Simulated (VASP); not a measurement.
# B16N15 (a cell with a defect) in VASP: notebook

Runs on B16N15 (a cell with a defect). Level: PBE. Tasks: single point.

All numbers are computed with VASP 6.6.1; they aren't measurements. Logs are shortened: lines on timing, memory, paths and dates and some standing lists are left out, and cuts for length are marked.

## 1. The cell of the first run

The cell holds a defect, 31 atoms: a = 6.277 Å, b = 6.277 Å, c = 6.277 Å, α = 109.47°, β = 109.47°, γ = 109.47°.

## 2. Single point, PBE

File INCAR:

```
PREC = Accurate
ENCUT = 520
EDIFF = 1E-6
ISMEAR = -1
SIGMA = 0.01
LREAL = Auto
LASPH = T
NELM = 120
ALGO = Normal
ISIF = 2
LWAVE = F
LCHARG = F
GGA = PE
NELECT = 120.0
NBANDS = 82
GGA_COMPAT = F
```

File KPOINTS:

```
Automatic mesh
0
Gamma
  1 1 1
  0.25 0.25 0.25
```

File POSCAR:

```
B16N15
1.0
   -3.6241103800      3.6241103800     -3.6241103800
    3.6241103800      3.6241103800      3.6241103800
    3.6241103800     -3.6241103800     -3.6241103800
B N
16 15
Direct
    0.0259151875      0.0140710394      0.0115138601
   -0.0048599513      0.2520484765      0.7560607191
   -0.0052243166      0.5056294671      0.5024715886
    0.0244866990      0.7595345371      0.2632377052
    0.2463298317     -0.0003827146      0.7369914875
    0.2236221900      0.2695335952      0.5189811575
    0.2462349119      0.4874448664      0.2499991460
    0.2512914631      0.7468216241     -0.0030393666
    0.4905594239     -0.0530822684      0.4938554051
    0.4889310242      0.2427652328      0.1984994729
    0.5020335501      0.5043757801      0.0034431898
    0.5023247940      0.7532603077      0.7552098896
    0.7039021256      0.0019682072      0.2524511960
    0.7512338794      0.2495605556     -0.0052485984
    0.8042183307      0.5597602687      0.8102007644
    0.7512436749      0.7438927674      0.5002473186
    0.1207234201      0.0408046347      0.2895211210
   -0.0015628663      0.2459987160      0.0029746611
   -0.0071816245      0.4990330896      0.7494722056
   -0.0018981210      0.7524923951      0.4958981133
    0.2527958323     -0.0061761364     -0.0171471047
    0.2495366877      0.2571884966      0.7571825116
    0.2494385946      0.5079243751      0.5076928700
    0.2530676232      0.7336194876      0.2445538096
    0.4989671424      0.0053662825      0.7434511418
    0.4984126615      0.4928610922      0.2556402545
    0.5052362671      0.7541774983      0.0046967388
    0.7438953887      0.0019334400      0.5000308517
    0.7432755125      0.2494688089      0.2527056033
    0.7527772926      0.5058537980      0.0032981887
    0.7527279012      0.7526680244      0.7564115638
```

Potentials or basis: VASP PAW PBE potentials, release 64 (B, N).

On the command line:

```sh
$ cat potpaw_PBE.64/B/POTCAR potpaw_PBE.64/N/POTCAR > POTCAR
$ mpirun -np 1 vasp_std > vasp.out
```

OUTCAR:

```text
PREC = Accurate
   ENCUT = 520
   EDIFF = 1E-6
   ISMEAR = -1
   LREAL = Auto
   LASPH = T
   NELM = 120
   ISIF = 2
   GGA = PE
   NELECT = 120.0

 ion  position               nearest neighbor table
   1  0.026  0.014  0.012-  21 1.53  18 1.54  17 1.57  31 1.66
   2  0.995  0.252  0.756-  18 1.56  19 1.57  22 1.58  28 1.59
   3  0.995  0.506  0.502-  20 1.56  19 1.57  23 1.58  29 1.59
   4  0.024  0.760  0.263-  24 1.53  20 1.54  17 1.59  30 1.65
   5  0.246  1.000  0.737-  20 1.54  21 1.54  25 1.56  22 1.57
   6  0.224  0.270  0.519-  17 1.39  23 1.48  22 1.48
   7  0.246  0.487  0.250-  18 1.54  24 1.54  26 1.56  23 1.57
   8  0.251  0.747  0.997-  27 1.56  19 1.58  21 1.58  24 1.58
   9  0.491  0.947  0.494-  25 1.46  24 1.48  28 1.49
  10  0.489  0.243  0.198-  26 1.46  21 1.48  29 1.50
  11  0.502  0.504  0.003-  27 1.56  22 1.56  30 1.57  26 1.62
  12  0.502  0.753  0.755-  27 1.56  23 1.56  31 1.57  25 1.62
  13  0.704  0.002  0.252-  27 1.48  29 1.49  28 1.49
  14  0.751  0.250  0.995-  18 1.54  25 1.57  30 1.59  29 1.64
  15  0.804  0.560  0.810-  31 1.46  30 1.47  19 1.48
  16  0.751  0.744  0.500-  20 1.54  26 1.57  31 1.59  28 1.64
  17  0.121  0.041  0.290-   6 1.39   1 1.57   4 1.59
  18  0.998  0.246  0.003-   1 1.54   7 1.54  14 1.54   2 1.56
  19  0.993  0.499  0.749-  15 1.48   3 1.57   2 1.57   8 1.58
  20  0.998  0.752  0.496-   4 1.54   5 1.54  16 1.54   3 1.56
  21  0.253  0.994  0.983-  10 1.48   1 1.53   5 1.54   8 1.58
  22  0.250  0.257  0.757-   6 1.48  11 1.56   5 1.57   2 1.58
  23  0.249  0.508  0.508-   6 1.48  12 1.56   7 1.57   3 1.58
  24  0.253  0.734  0.245-   9 1.48   4 1.53   7 1.54   8 1.58
  25  0.499  0.005  0.743-   9 1.46   5 1.56  14 1.57  12 1.62
  26  0.498  0.493  0.256-  10 1.46   7 1.56  16 1.57  11 1.62
  27  0.505  0.754  0.005-  13 1.48  12 1.56  11 1.56   8 1.56
  28  0.744  0.002  0.500-  13 1.49   9 1.49   2 1.59  16 1.64
  29  0.743  0.249  0.253-  13 1.49  10 1.50   3 1.59  14 1.64
  30  0.753  0.506  0.003-  15 1.47  11 1.57  14 1.59   4 1.65
  31  0.753  0.753  0.756-  15 1.46  12 1.57  16 1.59   1 1.66

  LATTYP: Found a body centered cubic cell.
 ALAT       =     7.2482207600

  Lattice vectors:

 A1 = (  -3.6241103800,   3.6241103800,  -3.6241103800)
 A2 = (   3.6241103800,   3.6241103800,   3.6241103800)
 A3 = (   3.6241103800,  -3.6241103800,  -3.6241103800)

Analysis of symmetry for initial positions (statically):
=====================================================================
 Subroutine PRICEL returns:
 Original cell was already a primitive cell.
[... 160 lines left out ...]
   IBRION =     -1    ionic relax: 0-MD 1-quasi-New 2-CG
   NFREE  =      0    steps in history (QN), initial steepest desc. (CG)
   ISIF   =      2    stress and relaxation
   ISYM   =      2    0-nonsym 1-usesym 2-fastsym
   POTIM  = 0.5000    time-step for ionic-motion
   TEBEG  =    0.0;   TEEND  =   0.0 temperature during run
   PSTRESS=    0.0 pullay stress
   NELECT =     120.0000    total number of electrons
   NUPDOWN=      -1.0000    fix difference up-down
   EMIN   =  10.00;   EMAX   =-10.00  energy-range for DOS
   EFERMI =   0.00;   METHOD = LEGACY
   ISMEAR =    -1;   SIGMA  =   0.01  broadening in eV -4-tet -1-fermi 0-gaus
   EFERMI_NEDOS =   21; number of points for ismear=-14 and -15
   IALGO  =     38    algorithm
   IMIX   =      4    mixing-type and parameters
     AMIX     =   0.40;   BMIX     =  1.00
     AMIX_MAG =   1.60;   BMIX_MAG =  1.00
  volume/ion in A,a.u.               =       6.14        41.45
  Fermi-wavevector in a.u.,A,eV,Ry     =   1.403612  2.652443 26.805212  1.970127
  Thomas-Fermi vector in A             =   2.526257
   LORBIT       =      0    0 simple, 1 ext, 2 COOP (PROOUT), +10 PAW based schemes
   GGA     = PE    functional components
   LHFCALC =     F    Hartree Fock is set to
   AEXX    =    0.0000 exact exchange contribution
   IVDW    =     0    specifies the selected vdW correction
   LEPSILON=     F    determine dielectric tensor
   LRPA    =     F    only Hartree local field effects (RPA)
 non-spin polarized calculation
  energy-cutoff  :      520.00
  volume of cell :      190.40
 maximum number of plane-waves:      5072
 NGX is ok and might be reduce to    48
   NGX = 23   NGY = 23   NGZ = 23

 number of electron     119.9999999 magnetization

 Free energy of the ion-electron system (eV)
  ---------------------------------------------------
  ext. energy  EPLUGINS =         0.00000000
  ---------------------------------------------------
  free energy    TOTEN  =      -287.28713643 eV

  energy without entropy =     -287.28713643  energy(sigma->0) =     -287.28713643

 E-fermi :   6.5162     XC(G=0): -12.3714

 val. band max:        6.2641040066   @ k =   0.2500   0.2500   0.2500
 cond. band min:       8.9818944973   @ k =   0.2500   0.2500   0.2500
 fundamental gap:      2.7177904907
 Fermi energy:         6.5161648805

 k-point     1 :       0.2500    0.2500    0.2500
  band No.  band energies     occupation
      1     -12.0107      2.00000
      2     -11.8471      2.00000
      3     -11.6337      2.00000
      4     -11.2742      2.00000
      5      -9.1277      2.00000
      6      -9.1000      2.00000
[... 64 lines left out ...]
     71      14.7995      0.00000
     72      14.9891      0.00000
 [bands above 72 left out]

------------------------ aborting loop because EDIFF is reached ----------------------------------------

  FORCE on cell =-STRESS in cart. coord.  units (eV):
  Direction    XX          YY          ZZ          XY          YZ          ZX
  --------------------------------------------------------------------------------------
  -------------------------------------------------------------------------------------
  Total      -14.8676311    -27.1517035    -26.6987816     -2.9929342      0.9169591      3.0889573
  in kB     -125.1088744   -228.4774923   -224.6662228    -25.1850904      7.7160726     25.9931100
  external PRESSURE =    -192.7508631 kB  Pullay stress =       0.0000000 kB

 VOLUME and BASIS-vectors are now :
 -----------------------------------------------------------------------------
  energy-cutoff  :      520.00
  volume of cell :      190.40
      direct lattice vectors                 reciprocal lattice vectors
    -3.624110380  3.624110380 -3.624110380     0.000000000  0.137964893 -0.137964893
     3.624110380  3.624110380  3.624110380     0.137964893  0.137964893  0.000000000
     3.624110380 -3.624110380 -3.624110380     0.137964893  0.000000000 -0.137964893

 POSITION                                       TOTAL-FORCE (eV/Angst)
 -----------------------------------------------------------------------------------
     -0.00120      0.10319     -0.08465         0.377610     -0.243650     -0.210507
      0.04700      1.77990     -5.43309         0.013859      0.082657     -0.092195
      0.04829      3.61662     -3.59373         0.014719      0.110234     -0.074017
      3.61790      1.88738      1.70989         0.520645      0.455483      0.258071
      5.40094      1.84451      0.05906         0.068114     -0.026403     -0.066630
      2.04723     -0.09359     -1.71446        -0.310172     -0.476520      0.418156
[... 23 lines left out ...]
     -0.88292      4.54947     -0.90683        -0.046641      0.000197     -0.033773
      2.74110      2.71440     -2.74154        -0.048874      0.046804      0.007561
 -----------------------------------------------------------------------------------
    total drift:                               -0.007214      0.000108     -0.000898

  FREE ENERGIE OF THE ION-ELECTRON SYSTEM (eV)
  ---------------------------------------------------
  free  energy   TOTEN  =      -287.2871364329 eV

  energy  without entropy=     -287.2871364329  energy(sigma->0) =     -287.28713643
```

OSZICAR:

```text
N       E                     dE             d eps       ncg     rms          rms(c)
DAV:   1     0.494462675240E+03    0.49446E+03   -0.64125E+04   164   0.143E+03
DAV:   2    -0.262674771917E+03   -0.75714E+03   -0.72634E+03   198   0.326E+02
DAV:   3    -0.302021424495E+03   -0.39347E+02   -0.39069E+02   208   0.749E+01
DAV:   4    -0.302496857900E+03   -0.47543E+00   -0.47433E+00   208   0.859E+00
DAV:   5    -0.302503917030E+03   -0.70591E-02   -0.70564E-02   200   0.997E-01    0.269E+01
DAV:   6    -0.288744958936E+03    0.13759E+02   -0.43647E+01   184   0.204E+01    0.128E+01
DAV:   7    -0.287546140060E+03    0.11988E+01   -0.27050E+00   192   0.625E+00    0.766E+00
DAV:   8    -0.287285031471E+03    0.26111E+00   -0.64091E-01   192   0.291E+00    0.850E-01
DAV:   9    -0.287285484178E+03   -0.45271E-03   -0.34961E-02   200   0.735E-01    0.396E-01
DAV:  10    -0.287286816415E+03   -0.13322E-02   -0.45585E-03   192   0.259E-01    0.127E-01
DAV:  11    -0.287287066575E+03   -0.25016E-03   -0.61594E-04   192   0.997E-02    0.417E-02
DAV:  12    -0.287287120596E+03   -0.54021E-04   -0.10471E-04   200   0.455E-02    0.205E-02
DAV:  13    -0.287287131934E+03   -0.11338E-04   -0.18242E-05   192   0.179E-02    0.105E-02
DAV:  14    -0.287287135993E+03   -0.40591E-05   -0.49156E-06   192   0.913E-03    0.305E-03
DAV:  15    -0.287287136433E+03   -0.43975E-06   -0.50444E-07   136   0.305E-03
   1 F= -.28728714E+03 E0= -.28728714E+03  d E =-.592331E-11
```

stdout:

```text
POSCAR found type information on POSCAR B N
 POSCAR found :  2 types and      31 ions
 scaLAPACK will be used
 LDA part: xc-table for (Slater+PW92), standard interpolation
 POSCAR, INCAR and KPOINTS ok, starting setup
 FFT: planning ... GRIDC
 FFT: planning ... GRID_SOFT
 FFT: planning ... GRID
 WAVECAR not read
 entering main loop
 the old and the new charge density differ
 old charge density:   123.00000 new  120.00000
    0.269E+01
```

Wall time 38 s (1 thread of Intel Xeon 6975P-C (Granite Rapids), shared host); peak memory 0.32 GiB.

What came out:

```
Free energy   : -287.2871 eV
Largest force : 3.671 eV/Å
```

Forces in eV/Å, atoms in the order of the input:
```
B    0.378 -0.244 -0.211
B    0.014  0.083 -0.092
B    0.015  0.110 -0.074
B    0.521  0.455  0.258
B    0.068 -0.026 -0.067
B   -0.310 -0.477  0.418
B    0.055  0.053  0.019
B    0.106  0.102 -0.119
B   -0.464 -0.142 -0.927
B   -0.584  1.124  0.133
B   -0.121  0.127  0.052
B   -0.121 -0.052 -0.109
B   -0.287  0.307 -0.318
B   -0.006  0.241  0.012
B    0.035  0.035 -0.046
B   -0.012  0.019 -0.214
N    0.304 -2.738  2.427
N    0.030  0.170  0.062
N    0.022  0.110 -0.106
N    0.028 -0.062 -0.193
N    0.352  0.005 -0.288
N   -0.095  0.078 -0.083
N   -0.144  0.058 -0.102
N    0.294  0.267 -0.034
N    0.028  0.026 -0.081
N    0.028  0.069 -0.053
N   -0.021  0.047 -0.045
N   -0.013  0.079 -0.132
N   -0.003  0.128 -0.062
N   -0.047  0.000 -0.034
N   -0.049  0.047  0.008
```

Caveat: the k points lie up to 1.23 Å⁻¹ apart; the cell carries a net charge on a neutralising background, which shifts energy and pressure; the cell is charged against a uniform background, so pressure and absolute levels hang on convention.

(Continued in part 2 of 2.)
